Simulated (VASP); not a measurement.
# Lattice of YSi, functional by functional, part 2 of 2

Which functional gives which lattice for YSi? The starting structure is a computed structure from the Materials Project.

VASP 6.6.1.

Results so far: PBEsol 21.06 Å³ an atom; LDA 20.59 Å³ an atom; PBE 21.67 Å³ an atom.

### Step 5. Relaxation with PBEsol + D3(BJ)

Level of this step: PBEsol with D3(BJ); plane waves and PAW (Y_sv, Si) (VASP).

D3 with Becke-Johnson damping keeps a finite attraction at short range. This run starts from the cell of an earlier relaxation, which isn't shown; the restart sets up the plane waves anew.

Contents of INCAR:

```
SYSTEM = YSi
PREC = Accurate
ENCUT = 450
EDIFF = 1E-06
NELM = 100
ISMEAR = 1
SIGMA = 0.15
LREAL = .FALSE.
ALGO = Normal
GGA = PS
IVDW = 12
NBANDS = 21
LORBIT = 11
LWAVE = .FALSE.
LCHARG = .FALSE.
KPAR = 4
IBRION = 2
NSW = 50
ISIF = 3
EDIFFG = -0.01
```

Contents of POSCAR:

```
YSi
1.0
    2.0939140474     -5.1692233008      0.0000000000
    2.0939140474      5.1692233008      0.0000000000
    0.0000000000      0.0000000000      3.7630233803
Y Si
2 2
Direct
    0.8590437016      0.1409562984      0.2500000000
    0.1409562984      0.8590437016      0.7500000000
    0.5762998703      0.4237001297      0.2500000000
    0.4237001297      0.5762998703      0.7500000000
```

Contents of KPOINTS:

```
Automatic mesh
0
Gamma
10 10 10
0 0 0
```

Potentials, in the order of the species: Y_sv and Si (PBE family, release 64).

Command:

```bash
$ mpirun -np 4 vasp_std
```

Log:

```text
[banner, memory and clock lines left out]
running    4 mpi-ranks, on    1 nodes
[...]
[... a notice as in an earlier step ...]

 LDA part: xc-table for (Slater+PW92), standard interpolation
 POSCAR, INCAR and KPOINTS ok, starting setup
[...]
entering main loop
       N       E                     dE             d eps       ncg     rms          rms(c)
DAV:   1     0.111172767702E+03    0.11117E+03   -0.13417E+04  7812   0.121E+03
DAV:   2    -0.201212400951E+02   -0.13129E+03   -0.12604E+03  9150   0.271E+02
DAV:   3    -0.297476692187E+02   -0.96264E+01   -0.94939E+01 13560   0.481E+01
DAV:   4    -0.301250001406E+02   -0.37733E+00   -0.37629E+00 10121   0.959E+00
[...]
DAV:  11    -0.288218507739E+02    0.12680E-04   -0.86725E-05 11697   0.554E-02    0.508E-02
DAV:  12    -0.288218486404E+02    0.21335E-05   -0.14137E-05  9785   0.231E-02    0.178E-02
DAV:  13    -0.288218488809E+02   -0.24050E-06   -0.28006E-06  8013   0.105E-02
   1 F= -.30523271E+02 E0= -.30524405E+02  d E =-.305233E+02
[...]
reached required accuracy - stopping structural energy minimisation
```

Wall time 84 s (4 MPI ranks of AMD EPYC 7R43, shared host); peak memory 1.4 GiB; 5.5 min of CPU time.

From OUTCAR (step 5):

```text
 Edisp (eV)   -1.70142

  Total      -0.00747     0.00404    -0.02418     0.00000    -0.00000     0.00000
  in kB      -0.14700     0.07953    -0.47561     0.00000    -0.00000     0.00000
  external pressure =       -0.18 kB  Pullay stress =        0.00 kB

 POSITION                                       TOTAL-FORCE (eV/Angst)
 -----------------------------------------------------------------------------------
      2.09391     -3.71195      0.94076         0.000000      0.001176     -0.000000
      2.09391      3.71195      2.82227         0.000000     -0.001176      0.000000
      2.09391     -0.78882      0.94076         0.000000     -0.004387      0.000000
      2.09391      0.78882      2.82227         0.000000      0.004387      0.000000
 -----------------------------------------------------------------------------------
    total drift:                               -0.000000     -0.000000     -0.000000

  FREE ENERGIE OF THE ION-ELECTRON SYSTEM (eV)
  ---------------------------------------------------
  free  energy   TOTEN  =       -30.5232708500 eV

  energy  without entropy=      -30.5266742097  energy(sigma->0) =      -30.52440530

[... 2 parts as in an earlier step ...]

[... 2 further parts left out ...]
[key lines of the parts left out:]
E-fermi :   5.8304
```

With PBEsol + D3(BJ) the relaxed cell holds 20.365 Å³ an atom, -6.18 % against the starting cell, with a = 4.188 Å, b = 10.338 Å and c = 3.763 Å. That is -3.28 % from PBEsol.

### Step 6. Relaxation with r2SCAN

r2SCAN adds the kinetic-energy density, costs more than a GGA and is run with LASPH.

INCAR, as its differences from that of step 5:

```diff
@@ -9,4 +9,4 @@
 ALGO = Normal
-GGA = PS
-IVDW = 12
+METAGGA = R2SCAN
+LASPH = .TRUE.
 NBANDS = 21
```

Contents of POSCAR:

```
YSi
1.0
    2.1432990152     -5.2837738283      0.0000000000
    2.1432990152      5.2837738283      0.0000000000
    0.0000000000      0.0000000000      3.8336549400
Y Si
2 2
Direct
    0.8593721800      0.1406278200      0.2500000000
    0.1406278200      0.8593721800      0.7500000000
    0.5755238800      0.4244761200      0.2500000000
    0.4244761200      0.5755238800      0.7500000000
```

KPOINTS is that of step 5.

Command:

```bash
$ mpirun -np 4 vasp_std
```

Log:

```text
[banner, memory and clock lines left out]
running    4 mpi-ranks, on    1 nodes
[...]
[... a notice as in an earlier step ...]

 LDA part: xc-table for (None), standard interpolation
 POSCAR, INCAR and KPOINTS ok, starting setup
[...]
entering main loop
       N       E                     dE             d eps       ncg     rms          rms(c)
DAV:   1     0.767247800582E+02    0.76725E+02   -0.13782E+04  7812   0.124E+03
DAV:   2    -0.580055454530E+02   -0.13473E+03   -0.12965E+03  9124   0.280E+02
DAV:   3    -0.695350090452E+02   -0.11529E+02   -0.11334E+02 14552   0.499E+01
DAV:   4    -0.699771973895E+02   -0.44219E+00   -0.43931E+00 10182   0.107E+01
[...]
DAV:  12    -0.617736715040E+02   -0.60110E-05   -0.10847E-05 10091   0.221E-02    0.107E-02
DAV:  13    -0.617736740289E+02   -0.25249E-05   -0.36187E-06  9492   0.146E-02    0.488E-03
DAV:  14    -0.617736738844E+02    0.14446E-06   -0.30837E-07  6241   0.391E-03
   1 F= -.61773674E+02 E0= -.61774771E+02  d E =-.617737E+02
[...]
N       E                     dE             d eps       ncg     rms          rms(c)
DAV:   1    -0.617738294361E+02   -0.15541E-03   -0.76743E-03  8332   0.579E-01    0.114E-01
DAV:   2    -0.617737481324E+02    0.81304E-04   -0.27559E-04  9819   0.105E-01    0.430E-02
DAV:   3    -0.617737203877E+02    0.27745E-04   -0.50548E-05  9772   0.546E-02    0.110E-02
DAV:   4    -0.617737201344E+02    0.25322E-06   -0.89203E-06  9888   0.225E-02
   2 F= -.61773720E+02 E0= -.61774813E+02  d E =-.462500E-04
 trial-energy change:   -0.000046  1 .order   -0.000045   -0.000104    0.000013
 step:   0.8864(harm=  0.8864)  dis= 0.00032  next Energy=   -61.773720 (dE=-0.461E-04)
 reached required accuracy - stopping structural energy minimisation
```

The job ended after 8 min (4 MPI ranks; peak memory 1.5 GiB; 32 min of CPU time).

OUTCAR, selected parts (step 6):

```text
  Total       -0.0110350      0.0141433     -0.0092485      0.0000000     -0.0000000      0.0000000
  in kB       -0.2036194      0.2609734     -0.1706534      0.0000000     -0.0000000      0.0000000
  external PRESSURE =      -0.0377665 kB  Pullay stress =       0.0000000 kB

 POSITION                                       TOTAL-FORCE (eV/Angst)
 -----------------------------------------------------------------------------------
      2.14316     -3.79478      0.95918         0.000000     -0.000037     -0.000000
      2.14316      3.79478      2.87753         0.000000      0.000037      0.000000
      2.14316     -0.79788      0.95918         0.000000     -0.005162     -0.000000
      2.14316      0.79788      2.87753         0.000000      0.005162      0.000000
 -----------------------------------------------------------------------------------
    total drift:                                0.000000      0.000000      0.000000

  FREE ENERGIE OF THE ION-ELECTRON SYSTEM (eV)
  ---------------------------------------------------
  free  energy   TOTEN  =       -61.7737201344 eV

  energy  without entropy=      -61.7769999360  energy(sigma->0) =      -61.77481340

[... 2 parts as in an earlier step ...]

[... 2 further parts left out ...]
[key lines of the parts left out:]
E-fermi :   5.6571
```

With r2SCAN the relaxed cell holds 21.707 Å³ an atom, +0.00 % against the starting cell, with a = 4.286 Å, b = 10.560 Å and c = 3.837 Å. That is +3.09 % from PBEsol.

### Step 7. Relaxation with r2SCAN + rVV10

rVV10 adds a nonlocal correlation energy for dispersion.

INCAR, as its differences from that of step 6:

```diff
@@ -10,2 +10,6 @@
 METAGGA = R2SCAN
+LUSE_VDW = .TRUE.
+IVDW_NL = 2
+BPARAM = 11.95
+CPARAM = 0.0093
 LASPH = .TRUE.
```

POSCAR is that of step 6.

KPOINTS is that of step 6.

Command:

```bash
$ mpirun -np 4 vasp_std
```

Log:

```text
[banner, memory and clock lines left out]
running    4 mpi-ranks, on    1 nodes
[...]
|                                                                             |
|               ----> ADVICE to this user running VASP <----                  |
|                                                                             |
|     You have switched on vdW-DFT.                                           |
|     This routine was written and supplied by Jiri Klimes. We recommend      |
|     that you carefully read and cite the following publications:            |
|       J. Klimes, D.R. Bowler, A. Michelides                                 |
|          J. Phys.: Cond Matt. 22 022201 (2010)                              |
|       J. Klimes, D.R. Bowler, A. Michelides                                 |
|          Phys. Rev. B. 83, 195131 (2011)                                    |
|     and references therein.                                                 |
|                                                                             |

[...]
hard stop encountered!  aborting job ...
|                                                                             |
|           W    W    AA    RRRRR   N    N  II  N    N   GGGG   !!!           |
|           W    W   A  A   R    R  NN   N  II  NN   N  G    G  !!!           |
|           W    W  A    A  R    R  N N  N  II  N N  N  G       !!!           |
|           W WW W  AAAAAA  RRRRR   N  N N  II  N  N N  G  GGG   !            |
|           WW  WW  A    A  R   R   N   NN  II  N   NN  G    G                |
|           W    W  A    A  R    R  N    N  II  N    N   GGGG   !!!           |
|                                                                             |
|     The electronic self-consistency was not achieved in the given           |
|     number of steps (NELM). The forces and other quantities evaluated       |
|     might not be reliable so examine the results carefully. If you find     |
|     spurious results, we suggest increasing NELM, if you were close to      |
|     convergence or switching to a different ALGO or adjusting the           |
|     density mixing parameters otherwise.                                    |
|                                                                             |

 soft stop encountered!  aborting job ...
```

Wall time 21 min (4 MPI ranks).

The run was stopped at its time limit, after 4 ionic steps.

### Step 8. Relaxation with rev-vdW-DF2

rev-vdW-DF2 revises the exchange of vdW-DF2 for solids.

INCAR, as its differences from that of step 7:

```diff
@@ -9,7 +9,8 @@
 ALGO = Normal
-METAGGA = R2SCAN
+GGA = MK
+AGGAC = 0
 LUSE_VDW = .TRUE.
-IVDW_NL = 2
-BPARAM = 11.95
-CPARAM = 0.0093
+PARAM1 = 0.1234
+PARAM2 = 0.711357
+ZAB_VDW = -1.8867
 LASPH = .TRUE.
```

POSCAR is that of step 7.

KPOINTS is that of step 7.

Command:

```bash
$ mpirun -np 4 vasp_std
```

Log:

```text
[banner, memory and clock lines left out]
running    4 mpi-ranks, on    1 nodes
[...]
[... a notice as in an earlier step ...]

 [... a notice as in an earlier step ...]

 LDA part: xc-table for (Slater+PW92), standard interpolation
 POSCAR, INCAR and KPOINTS ok, starting setup
[...]
entering main loop
       N       E                     dE             d eps       ncg     rms          rms(c)
DAV:   1     0.119954743128E+03    0.11995E+03   -0.13383E+04  7812   0.120E+03
DAV:   2    -0.119987444565E+02   -0.13195E+03   -0.12704E+03  9136   0.272E+02
DAV:   3    -0.219172819547E+02   -0.99185E+01   -0.97680E+01 13713   0.481E+01
DAV:   4    -0.223104740456E+02   -0.39319E+00   -0.39197E+00 10108   0.980E+00
[...]
DAV:  11    -0.209397304215E+02    0.10345E-04   -0.79284E-05 10787   0.500E-02    0.414E-02
DAV:  12    -0.209397297635E+02    0.65798E-06   -0.15868E-05 10494   0.219E-02    0.245E-02
DAV:  13    -0.209397298551E+02   -0.91528E-07   -0.30497E-06  8068   0.102E-02
   1 F= -.20939730E+02 E0= -.20940955E+02  d E =-.209397E+02
[... from here on, the cycles between the ionic steps are left out ...]
   2 F= -.20944016E+02 E0= -.20945214E+02  d E =-.428635E-02
   3 F= -.20946336E+02 E0= -.20947545E+02  d E =-.660600E-02
   4 F= -.20947395E+02 E0= -.20948608E+02  d E =-.105924E-02
   5 F= -.20947521E+02 E0= -.20948731E+02  d E =-.118541E-02
   6 F= -.20947521E+02 E0= -.20948730E+02  d E =-.118553E-02
   7 F= -.20947578E+02 E0= -.20948783E+02  d E =-.564290E-04
   8 F= -.20947592E+02 E0= -.20948794E+02  d E =-.703090E-04
   9 F= -.20947595E+02 E0= -.20948794E+02  d E =-.341049E-05
  10 F= -.20947604E+02 E0= -.20948804E+02  d E =-.118784E-04
[...]
reached required accuracy - stopping structural energy minimisation
```

It took 15 min on 4 MPI ranks; peak memory 2.5 GiB; 58 min of CPU time.

From OUTCAR (step 8):

```text
  Total       -0.0061750     -0.0166420      0.0131496      0.0000000      0.0000000      0.0000000
  in kB       -0.1155942     -0.3115329      0.2461555      0.0000000      0.0000000      0.0000000
  external PRESSURE =      -0.0603238 kB  Pullay stress =       0.0000000 kB

 POSITION                                       TOTAL-FORCE (eV/Angst)
 -----------------------------------------------------------------------------------
      2.13043     -3.77640      0.95578         0.000000      0.000279     -0.000000
      2.13043      3.77640      2.86733         0.000000     -0.000279      0.000000
      2.13043     -0.80880      0.95578         0.000000      0.000245     -0.000000
      2.13043      0.80880      2.86733         0.000000     -0.000245      0.000000
 -----------------------------------------------------------------------------------
    total drift:                               -0.000000     -0.000000     -0.000000

  FREE ENERGIE OF THE ION-ELECTRON SYSTEM (eV)
  ---------------------------------------------------
  free  energy   TOTEN  =       -20.9476035711 eV

  energy  without entropy=      -20.9512052204  energy(sigma->0) =      -20.94880412

[... 2 parts as in an earlier step ...]

[... 2 further parts left out ...]
[key lines of the parts left out:]
E-fermi :   5.5554
```

With rev-vdW-DF2 the relaxed cell holds 21.397 Å³ an atom, -1.43 % against the starting cell, with a = 4.261 Å, b = 10.508 Å and c = 3.823 Å. That is +1.62 % from PBEsol.

### Step 9. Relaxation with SCAN

SCAN adds the kinetic-energy density; it is numerically more delicate than r2SCAN.

INCAR, as its differences from that of step 8:

```diff
@@ -9,8 +9,3 @@
 ALGO = Normal
-GGA = MK
-AGGAC = 0
-LUSE_VDW = .TRUE.
-PARAM1 = 0.1234
-PARAM2 = 0.711357
-ZAB_VDW = -1.8867
+METAGGA = SCAN
 LASPH = .TRUE.
```

POSCAR is that of step 8.

KPOINTS is that of step 8.

Command:

```bash
$ mpirun -np 4 vasp_std
```

Log:

```text
[... set-up lines as in an earlier step ...]
 entering main loop
       N       E                     dE             d eps       ncg     rms          rms(c)
DAV:   1     0.590990955783E+02    0.59099E+02   -0.13750E+04  7812   0.123E+03
DAV:   2    -0.754631012068E+02   -0.13456E+03   -0.12952E+03  9143   0.279E+02
DAV:   3    -0.870926812130E+02   -0.11630E+02   -0.11436E+02 14584   0.499E+01
DAV:   4    -0.875457175058E+02   -0.45304E+00   -0.45001E+00 10188   0.107E+01
[...]
DAV:  15    -0.792861632592E+02   -0.13978E-04   -0.15101E-07  5946   0.314E-03    0.563E-04
DAV:  16    -0.792861668598E+02   -0.36005E-05   -0.50017E-08  5751   0.173E-03    0.637E-04
DAV:  17    -0.792861658746E+02    0.98513E-06   -0.14584E-08  5611   0.808E-04
   1 F= -.79286166E+02 E0= -.79287307E+02  d E =-.792862E+02
[...]
N       E                     dE             d eps       ncg     rms          rms(c)
DAV:   1    -0.793020003495E+02   -0.15833E-01   -0.43511E-01  7958   0.458E+00    0.147E+00
DAV:   2    -0.792917613535E+02    0.10239E-01   -0.82587E-02 10146   0.178E+00    0.611E-01
DAV:   3    -0.792855437200E+02    0.62176E-02   -0.14401E-02 13984   0.647E-01    0.296E-01
DAV:   4    -0.792847757854E+02    0.76793E-03   -0.54130E-03 14118   0.394E-01    0.317E-01
DAV:   5    -0.792851340923E+02   -0.35831E-03   -0.62623E-04 12131   0.116E-01    0.127E-01
DAV:   6    -0.792850581057E+02    0.75987E-04   -0.73919E-05 11978   0.526E-02    0.292E-02
DAV:   7    -0.792849851933E+02    0.72912E-04   -0.39510E-06  8518   0.138E-02    0.181E-02
DAV:   8    -0.792848907434E+02    0.94450E-04   -0.11197E-05 12153   0.185E-02    0.241E-03
DAV:   9    -0.792848782528E+02    0.12491E-04   -0.65823E-07  5591   0.557E-03    0.237E-03
 hard stop encountered!  aborting job ...
 [... a notice as in an earlier step ...]

 soft stop encountered!  aborting job ...
```

Wall time 20 min (4 MPI ranks).

The run was stopped at its time limit.

### Step 10. All runs side by side

| level | ended | volume (Å³/atom) | against the starting cell (%) | a (Å) | b (Å) | c (Å) | pressure left (GPa) | core minutes |
| --- | --- | --- | --- | --- | --- | --- | --- | --- |
| PBEsol | converged | 21.056 | -3.0 | 4.2348 | 10.4548 | 3.8048 | -0.01 | 44.8 |
| LDA | converged | 20.59 | -5.15 | 4.2045 | 10.3731 | 3.7768 | -0.03 | 59.7 |
| PBE | converged | 21.675 | -0.15 | 4.28 | 10.5582 | 3.8372 | -0.01 | 41.9 |
| PBEsol + D3(BJ) | converged | 20.365 | -6.18 | 4.1878 | 10.3384 | 3.763 | -0.02 | 43.9 |
| r2SCAN | converged | 21.707 | 0.0 | 4.2863 | 10.5597 | 3.8367 | 0.0 | 32.1 |
| r2SCAN + rVV10 | cut off by time | - | - | - | - | - | - | 84.1 |
| rev-vdW-DF2 | converged | 21.397 | -1.43 | 4.2609 | 10.5082 | 3.8231 | -0.01 | 58.3 |
| SCAN | cut off by time | - | - | - | - | - | - | 78.1 |

Core minutes are wall time times ranks, summed over the relaxations behind a row (those for a bulk modulus apart), on shared hosts.

### Step 11. What came out

```
volume, PBEsol          : 21.06 Å³/atom
volume, LDA             : 20.59 Å³/atom
volume, PBE             : 21.67 Å³/atom
volume, PBEsol + D3(BJ) : 20.37 Å³/atom
volume, r2SCAN          : 21.71 Å³/atom
volume, rev-vdW-DF2     : 21.40 Å³/atom
```

**Reading.** Across 6 levels the volume of YSi spans 6.6 %, from 20.37 Å³ an atom (PBEsol + D3(BJ)) to 21.71 Å³ (r2SCAN). Adding D3(BJ) to PBEsol changes the volume by -3.3 %. LASPH is on in some of these runs and off in others, which adds a little to the differences. All runs keep the symmetry of the start, so they can't find a distortion of lower symmetry. No result to use came from r2SCAN + rVV10 and SCAN. Further runs on this material are not shown.

[Lines on the potential files, build, host, timing and source positions are cut from VASP's logs without a mark.]

[Logs are printed without paths, hosts, clocks, repeated set-up lines and the standing remarks that a program may print on its own settings, such as how far it seeks lower states.]

[Hosts, paths, dates, database ids (printed as entryN), source tags and the programs' standing remarks are cut or masked in the printed files.]
